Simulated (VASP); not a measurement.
# NdN (Fm-3m) in VASP: settings compared

The runs below take NdN through single point, relaxation of the atoms, with RPBE, AM05+D4.

All numbers are computed with VASP 6.6.1; they aren't measurements. Logs are shortened: lines on timing, memory, paths and dates and some standing lists are left out, and cuts for length are marked.

## 1. The crystal as given

Symmetry: Fm-3m, No. 225, cubic system. Conventional cell: a = 5.132 Å, b = 5.132 Å, c = 5.132 Å, α = 90.00°, β = 90.00°, γ = 90.00°. Nd (site symmetry m-3m) is surrounded by 6 N at 2.57 Å. Around N (site symmetry m-3m) lie 6 Nd at 2.57 Å.

## 2. Single point, RPBE, collinear spin, ferromagnetic start

The input, run.py:

```python
from ase.calculators.vasp import Vasp
from ase.dft.bandgap import bandgap
from ase.spacegroup import crystal

atoms = crystal(
    ['Nd', 'N'],
    basis=[[0.5, 0.0, 0.0], [0.0, 0.0, 0.0]],
    spacegroup=225,
    setting=1,
    cellpar=[5.132, 5.132, 5.132, 90.0, 90.0, 90.0],
    primitive_cell=True,
)
atoms.set_initial_magnetic_moments([3.0, 0.0])
calc = Vasp(
    directory='calc',
    xc='rpbe',
    pp='PBE',
    setups={'base': 'minimal', 'Nd': '_3'},
    prec='Accurate',
    encut=600,
    ediff=1e-07,
    ismear=0,
    sigma=0.02,
    lreal=False,
    lasph=True,
    nelm=120,
    algo='Normal',
    isif=2,
    lwave=False,
    lcharg=True,
    ispin=2,
    lorbit=11,
    lmaxmix=6,
    lelf=True,
    lvhar=True,
    kpts=[9, 9, 9],
    gamma=True,
)
atoms.calc = calc

print('energy (eV):', atoms.get_potential_energy())
print('free energy (eV):', atoms.get_potential_energy(force_consistent=True))
print('forces (eV/A):')
print(atoms.get_forces())
print('stress (eV/A^3, Voigt):', atoms.get_stress())
print('Fermi level (eV):', calc.get_fermi_level())
print('moment (muB):', atoms.get_magnetic_moment())
print('site moments (muB):', atoms.get_magnetic_moments())
gap, top, bottom = bandgap(calc)
print('band gap (eV):', gap, 'from (spin, k, band)', top, 'to', bottom)
```

Potentials or basis: VASP PAW PBE potentials, release 64 (Nd_3, N), 4f in core.

Run with:

```bash
python run.py
```

The program printed:

```text
energy (eV): -14.92443704
free energy (eV): -14.92450665
forces (eV/A):
[[ 0.  0. -0.]
 [-0. -0.  0.]]
stress (eV/A^3, Voigt): [-0.03428743 -0.03428743 -0.03428743 -0.         -0.         -0.        ]
Fermi level (eV): 3.95119917
moment (muB): 7.9e-06
site moments (muB): [-0. -0.]
band gap (eV): 0.0 from (spin, k, band) (None, None, None) to (None, None, None)
```

OUTCAR:

```text
ENCUT = 600.000000
   EDIFF = 1.00e-07
   GGA = RP
   PREC = Accurate
   ISIF = 2
   ISMEAR = 0
   ISPIN = 2
   LORBIT = 11
   NELM = 120
   LASPH = .TRUE.
   LREAL = .FALSE.

 ion  position               nearest neighbor table
   1  0.500  0.500  0.500-   2 2.57   2 2.57   2 2.57   2 2.57   2 2.57   2 2.57
   2  0.000  0.000  0.000-   1 2.57   1 2.57   1 2.57   1 2.57   1 2.57   1 2.57

  LATTYP: Found a face centered cubic cell.
 ALAT       =     5.1320000000

  Lattice vectors:

 A1 = (   0.0000000000,   2.5660000000,   2.5660000000)
 A2 = (   2.5660000000,   0.0000000000,   2.5660000000)
 A3 = (   2.5660000000,   2.5660000000,   0.0000000000)

Analysis of symmetry for initial positions (statically):
=====================================================================
 Subroutine PRICEL returns:
 Original cell was already a primitive cell.

 Routine SETGRP: Setting up the symmetry group for a
 face centered cubic supercell.

 Subroutine GETGRP returns: Found 48 space group operations
 (whereof 48 operations were pure point group operations)
 out of a pool of 48 trial point group operations.

The static configuration has the point symmetry O_h .

Analysis of symmetry for dynamics (positions and initial velocities):
=====================================================================
 Subroutine PRICEL returns:
 Original cell was already a primitive cell.

 Routine SETGRP: Setting up the symmetry group for a
 face centered cubic supercell.

 Subroutine GETGRP returns: Found 48 space group operations
 (whereof 48 operations were pure point group operations)
 out of a pool of 48 trial point group operations.

The dynamic configuration has the point symmetry O_h .

[... 586 lines left out ...]
  band No.  band energies     occupation
      1     -32.3585      1.00000
      2     -12.9774      1.00000
      3     -12.9774      1.00000
      4     -12.9774      1.00000
      5      -8.4076      1.00000
      6       4.0097      0.00002
      7       4.0097      0.00002
      8       4.0097      0.00002
      9       6.7761      0.00000
     10       6.7761      0.00000
     11       6.7761      0.00000
     12       7.7626      0.00000
     13       8.9155      0.00000
     14       8.9155      0.00000
[... 379 lines left out ...]
      3     -13.4280      1.00000
      4     -13.4280      1.00000
      5      -8.3016      1.00000
      6       3.3057      1.00000
      7       3.9282      0.94803
      8       3.9282      0.94803
      9       3.9475      0.60392
     10      10.4834      0.00000
     11      10.7538      0.00000
     12      11.8167      0.00000
     13      11.8167      0.00000
     14      13.7006      0.00000

 [... further k-points ...]

------------------------ aborting loop because EDIFF is reached ----------------------------------------

  FORCE on cell =-STRESS in cart. coord.  units (eV):
  Direction    XX          YY          ZZ          XY          YZ          ZX
  --------------------------------------------------------------------------------------
  -------------------------------------------------------------------------------------
  Total        1.1586030      1.1586030      1.1586030      0.0000000     -0.0000000      0.0000000
  in kB       54.9345136     54.9345136     54.9345136      0.0000000     -0.0000000      0.0000000
  external PRESSURE =      54.9345136 kB  Pullay stress =       0.0000000 kB

 VOLUME and BASIS-vectors are now :
 -----------------------------------------------------------------------------
  energy-cutoff  :      600.00
  volume of cell :       33.79
      direct lattice vectors                 reciprocal lattice vectors
     0.000000000  2.566000000  2.566000000    -0.194855807  0.194855807  0.194855807
     2.566000000  0.000000000  2.566000000     0.194855807 -0.194855807  0.194855807
     2.566000000  2.566000000  0.000000000     0.194855807  0.194855807 -0.194855807

 POSITION                                       TOTAL-FORCE (eV/Angst)
 -----------------------------------------------------------------------------------
      2.56600      2.56600      2.56600         0.000000      0.000000     -0.000000
      0.00000      0.00000      0.00000        -0.000000     -0.000000      0.000000
 -----------------------------------------------------------------------------------
    total drift:                               -0.000000     -0.000000      0.000000

  FREE ENERGIE OF THE ION-ELECTRON SYSTEM (eV)
  ---------------------------------------------------
  free  energy   TOTEN  =       -14.9245066537 eV

  energy  without entropy=      -14.9243674335  energy(sigma->0) =      -14.92443704

 total charge

# of ion       s       p       d       tot
------------------------------------------
    1        2.098   5.905   0.879   8.882
    2        1.260   2.357   0.000   3.617
--------------------------------------------------
tot          3.358   8.262   0.879  12.499

 magnetization (x)

# of ion       s       p       d       tot
------------------------------------------
    1       -0.000  -0.000   0.000  -0.000
    2        0.000  -0.000   0.000  -0.000
--------------------------------------------------
tot         -0.000  -0.000   0.000  -0.000
```

INCAR:

```text
ENCUT = 600.000000
SIGMA = 0.020000
EDIFF = 1.00e-07
ALGO = Normal
GGA = RP
PREC = Accurate
ISIF = 2
ISMEAR = 0
ISPIN = 2
LMAXMIX = 6
LORBIT = 11
NELM = 120
LASPH = .TRUE.
LCHARG = .TRUE.
LELF = .TRUE.
LVHAR = .TRUE.
LWAVE = .FALSE.
LREAL = .FALSE.
MAGMOM = 1*3.0000 1*0.0000
```

Run time: 46 s. Hardware: 1 thread of Intel Xeon Platinum 8488C (Sapphire Rapids), shared host; peak memory 0.21 GiB.

Results:

```yaml
Free_energy: -14.9245 eV
Pressure: 5.5 GPa
Band_gap_on_the_k_mesh: none (metal or under the smearing width)
Net_moment: 0.00 μB per cell
Valence_electrons_inside_the_program's_atomic_spheres: Nd 8.88; N 3.62
```

Caveat: the magnetic or orbital state may not be the lowest; the PAW data sets were made with another functional, which shifts forces and pressure a little; spin-orbit coupling is left out, which moves the levels of the heavy elements; the 4f electrons are frozen in the core as for a trivalent ion, so they carry no moment and show no levels.

## 3. Relaxation of the atoms, AM05+D4, collinear spin, ferromagnetic start (atoms moved at random, drawn with an rms of 0.05 Å)

The input, run.py:

```python
from ase.calculators.vasp import Vasp
from ase.io import read
from ase.optimize import LBFGS

atoms = read('NdN.cif', primitive_cell=True, subtrans_included=False)
atoms.set_initial_magnetic_moments([3.0, 0.0])
calc = Vasp(
    directory='calc',
    xc='am05',
    pp='PBE',
    setups='recommended',
    prec='Accurate',
    encut=350,
    ediff=0.0001,
    ismear=-5,
    sigma=0.05,
    lreal=False,
    lasph=True,
    nelm=100,
    algo='Normal',
    isif=2,
    lwave=False,
    lcharg=False,
    ispin=2,
    lorbit=11,
    lmaxmix=6,
    ivdw=13,
    kpts=[9, 9, 9],
    gamma=True,
)
atoms.calc = calc
opt = LBFGS(atoms, trajectory='relax.traj')
converged = opt.run(fmax=0.01, steps=40)
print('converged:', converged)

print('energy (eV):', atoms.get_potential_energy())
print('free energy (eV):', atoms.get_potential_energy(force_consistent=True))
print('forces (eV/A):')
print(atoms.get_forces())
print('stress (eV/A^3, Voigt):', atoms.get_stress())
print('Fermi level (eV):', calc.get_fermi_level())
print('moment (muB):', atoms.get_magnetic_moment())
print('site moments (muB):', atoms.get_magnetic_moments())
print('cell (A, degrees):', atoms.cell.cellpar())
print('volume (A^3):', atoms.get_volume())
print('scaled positions:')
print(atoms.get_scaled_positions())
```

The input, NdN.cif:

```cif
data_NdN
_cell_length_a 3.62887200
_cell_length_b 3.62887200
_cell_length_c 3.62887200
_cell_angle_alpha 60.00000000
_cell_angle_beta 60.00000000
_cell_angle_gamma 60.00000000
_space_group_name_H-M_alt 'P1'
_space_group_name_Hall 'P 1'
_space_group_IT_number 1
loop_
_space_group_symop_operation_xyz
'x,y,z'
loop_
_atom_site_label
_atom_site_type_symbol
_atom_site_symmetry_multiplicity
_atom_site_Wyckoff_symbol
_atom_site_fract_x
_atom_site_fract_y
_atom_site_fract_z
_atom_site_occupancy
Nd1 Nd 1 a 0.4982910000 0.5076130000 0.4927390000 1
N1 N 1 a 0.0193560000 0.0019640000 0.9832900000 1
```

Potentials or basis: VASP PAW PBE potentials, release 64 (Nd_3, N), 4f in core.

Run with:

```bash
python run.py
```

The program printed:

```text
Step     Time          Energy          fmax
LBFGS:    0 --:--:--      -16.531133        0.060445
LBFGS:    1 --:--:--      -16.531237        0.059320
LBFGS:    2 --:--:--      -16.532029        0.062897
LBFGS:    3 --:--:--      -16.533051        0.016114
LBFGS:    4 --:--:--      -16.533121        0.007615
converged: True
energy (eV): -16.53312106
free energy (eV): -16.53312106
forces (eV/A):
[[-0.00393892  0.0029642  -0.00580442]
 [ 0.00393892 -0.0029642   0.00580442]]
stress (eV/A^3, Voigt): [ 0.05704111  0.05592454  0.05618414 -0.00027687  0.00060684 -0.00105564]
Fermi level (eV): 3.77035748
moment (muB): 0.0069918
site moments (muB): [ 0. -0.]
cell (A, degrees): [ 3.628872  3.628872  3.628872 60.       60.       60.      ]
volume (A^3): 33.790914962686
scaled positions:
[[0.48892125 0.51049667 0.49632989]
 [0.02872575 0.99908033 0.97969911]]
```

OUTCAR:

```text
ENCUT = 350.000000
   EDIFF = 1.00e-04
   GGA = AM
   PREC = Accurate
   ISIF = 2
   ISMEAR = -5
   ISPIN = 2
   LORBIT = 11
   NELM = 100
[... 1077 lines left out ...]

 total charge

# of ion       s       p       d       tot
------------------------------------------
    1        2.100   5.900   0.898   8.898
    2        1.279   2.247   0.000   3.525
--------------------------------------------------
tot          3.378   8.147   0.898  12.424

 magnetization (x)

# of ion       s       p       d       tot
------------------------------------------
    1       -0.000  -0.000   0.000   0.000
    2        0.000  -0.000   0.000  -0.000
--------------------------------------------------
tot         -0.000  -0.000   0.000  -0.000
```

INCAR:

```text
ENCUT = 350.000000
SIGMA = 0.050000
EDIFF = 1.00e-04
ALGO = Normal
GGA = AM
PREC = Accurate
ISIF = 2
ISMEAR = -5
ISPIN = 2
LMAXMIX = 6
LORBIT = 11
NELM = 100
IVDW = 13
LASPH = .TRUE.
LCHARG = .FALSE.
LWAVE = .FALSE.
LREAL = .FALSE.
MAGMOM = 1*3.0000 1*0.0000
```

It took 7.2 min on 1 thread of Intel Xeon Platinum 8488C (Sapphire Rapids), shared host; peak memory 0.29 GiB.

The run converged, but a check on its numbers failed (symmetry, net force, bounds or a known fault of this set-up), so they aren't taken as properties of the crystal.

Caveat: the cutoff lies under the usual one of these potentials, so the numbers hold a large basis-set error; the magnetic or orbital state may not be the lowest; the PAW data sets were made with another functional, which shifts forces and pressure a little; spin-orbit coupling is left out, which moves the levels of the heavy elements; an odd mesh through Γ misses points on the zone boundary, where band edges often lie; the 4f electrons are frozen in the core as for a trivalent ion, so they carry no moment and show no levels.

## 4. Single point, RPBE, collinear spin, ferromagnetic start

The input, run.py:

```python
from ase.calculators.vasp import Vasp
from ase.dft.bandgap import bandgap
from ase.io import read

atoms = read('POSCAR')
atoms.set_initial_magnetic_moments([3.0, 0.0])
calc = Vasp(
    directory='calc',
    xc='rpbe',
    pp='PBE',
    setups='minimal',
    prec='Accurate',
    encut=500,
    ediff=1e-06,
    ismear=0,
    sigma=0.02,
    lreal=False,
    lasph=True,
    nelm=100,
    algo='Normal',
    isif=2,
    lwave=False,
    lcharg=False,
    ispin=2,
    lorbit=11,
    lmaxmix=6,
    kpts=[9, 9, 9],
    gamma=True,
)
atoms.calc = calc

print('energy (eV):', atoms.get_potential_energy())
print('free energy (eV):', atoms.get_potential_energy(force_consistent=True))
print('forces (eV/A):')
print(atoms.get_forces())
print('stress (eV/A^3, Voigt):', atoms.get_stress())
print('Fermi level (eV):', calc.get_fermi_level())
print('moment (muB):', atoms.get_magnetic_moment())
print('site moments (muB):', atoms.get_magnetic_moments())
gap, top, bottom = bandgap(calc)
print('band gap (eV):', gap, 'from (spin, k, band)', top, 'to', bottom)
```

The input, POSCAR:

```
NdN
1.0
    0.0000000000      2.5660000000      2.5660000000
    2.5660000000      0.0000000000      2.5660000000
    2.5660000000      2.5660000000      0.0000000000
Nd N
1 1
Direct
    0.5000000000      0.5000000000      0.5000000000
    0.0000000000      0.0000000000      0.0000000000
```

Potentials or basis: VASP PAW PBE potentials, release 64 (Nd, N).

Run with:

```bash
python run.py
```

The program printed:

```text
energy (eV): -16.80604488
free energy (eV): -16.80614756
forces (eV/A):
[[ 0.  0.  0.]
 [ 0. -0. -0.]]
stress (eV/A^3, Voigt): [-0.00503088 -0.00503088 -0.00503088 -0.         -0.         -0.        ]
Fermi level (eV): 5.59555567
moment (muB): 3.0000385
site moments (muB): [ 2.84  -0.135]
band gap (eV): 0.0 from (spin, k, band) (None, None, None) to (None, None, None)
```

OUTCAR:

```text
ENCUT = 500.000000
   EDIFF = 1.00e-06
   GGA = RP
   PREC = Accurate
   ISIF = 2
   ISMEAR = 0
   ISPIN = 2
   LORBIT = 11
   NELM = 100
   LASPH = .TRUE.
   LREAL = .FALSE.

 ion  position               nearest neighbor table
   1  0.500  0.500  0.500-   2 2.57   2 2.57   2 2.57   2 2.57   2 2.57   2 2.57
   2  0.000  0.000  0.000-   1 2.57   1 2.57   1 2.57   1 2.57   1 2.57   1 2.57

  LATTYP: Found a face centered cubic cell.
 ALAT       =     5.1320000000

  Lattice vectors:

 A1 = (   0.0000000000,   2.5660000000,   2.5660000000)
 A2 = (   2.5660000000,   0.0000000000,   2.5660000000)
 A3 = (   2.5660000000,   2.5660000000,   0.0000000000)

Analysis of symmetry for initial positions (statically):
=====================================================================
 Subroutine PRICEL returns:
 Original cell was already a primitive cell.

 Routine SETGRP: Setting up the symmetry group for a
[... 1055 lines left out ...]
     12       7.8829      0.00000
     13       7.8829      0.00000
     14       8.2426      0.00000
     15       8.7076      0.00000

 [... further k-points ...]

------------------------ aborting loop because EDIFF is reached ----------------------------------------

  FORCE on cell =-STRESS in cart. coord.  units (eV):
  Direction    XX          YY          ZZ          XY          YZ          ZX
  --------------------------------------------------------------------------------------
  -------------------------------------------------------------------------------------
  Total        0.1699980      0.1699980      0.1699980      0.0000000      0.0000000      0.0000000
  in kB        8.0603622      8.0603622      8.0603622      0.0000000      0.0000000      0.0000000
  external PRESSURE =       8.0603622 kB  Pullay stress =       0.0000000 kB

 VOLUME and BASIS-vectors are now :
 -----------------------------------------------------------------------------
  energy-cutoff  :      500.00
  volume of cell :       33.79
      direct lattice vectors                 reciprocal lattice vectors
     0.000000000  2.566000000  2.566000000    -0.194855807  0.194855807  0.194855807
     2.566000000  0.000000000  2.566000000     0.194855807 -0.194855807  0.194855807
     2.566000000  2.566000000  0.000000000     0.194855807  0.194855807 -0.194855807

 POSITION                                       TOTAL-FORCE (eV/Angst)
 -----------------------------------------------------------------------------------
      2.56600      2.56600      2.56600         0.000000      0.000000      0.000000
      0.00000      0.00000      0.00000         0.000000     -0.000000     -0.000000
 -----------------------------------------------------------------------------------
    total drift:                                0.000000      0.000000      0.000000

  FREE ENERGIE OF THE ION-ELECTRON SYSTEM (eV)
  ---------------------------------------------------
  free  energy   TOTEN  =       -16.8061475570 eV

  energy  without entropy=      -16.8059422112  energy(sigma->0) =      -16.80604488

 total charge

# of ion       s       p       d       f       tot
--------------------------------------------------
    1        1.991   5.452   0.536   3.106  11.086
    2        1.265   2.349   0.000   0.000   3.615
--------------------------------------------------
tot          3.256   7.802   0.536   3.106  14.700

 magnetization (x)

# of ion       s       p       d       f       tot
--------------------------------------------------
    1       -0.015  -0.122   0.067   2.909   2.840
    2       -0.008  -0.126   0.000   0.000  -0.135
--------------------------------------------------
tot         -0.023  -0.248   0.067   2.909   2.705
```

INCAR:

```text
ENCUT = 500.000000
SIGMA = 0.020000
EDIFF = 1.00e-06
ALGO = Normal
GGA = RP
PREC = Accurate
ISIF = 2
ISMEAR = 0
ISPIN = 2
LMAXMIX = 6
LORBIT = 11
NELM = 100
LASPH = .TRUE.
LCHARG = .FALSE.
LWAVE = .FALSE.
LREAL = .FALSE.
MAGMOM = 1*3.0000 1*0.0000
```

Wall time 95 s (1 thread of Intel Xeon Platinum 8375C at 2.90GHz (Ice Lake), shared host); peak memory 0.2 GiB.

What came out:

```yaml
Free_energy: -16.8061 eV
Pressure: 0.8 GPa
Band_gap_on_the_k_mesh: none (metal or under the smearing width)
Net_moment: 3.00 μB per cell
Site_moments: Nd +2.84; N -0.14 μB
Valence_electrons_inside_the_program's_atomic_spheres: Nd 11.09; N 3.62
```

Caveat: the magnetic or orbital state may not be the lowest; the PAW data sets were made with another functional, which shifts forces and pressure a little; spin-orbit coupling is left out, which moves the levels of the heavy elements; without U or exact exchange the f levels are misplaced, which can shift volumes.
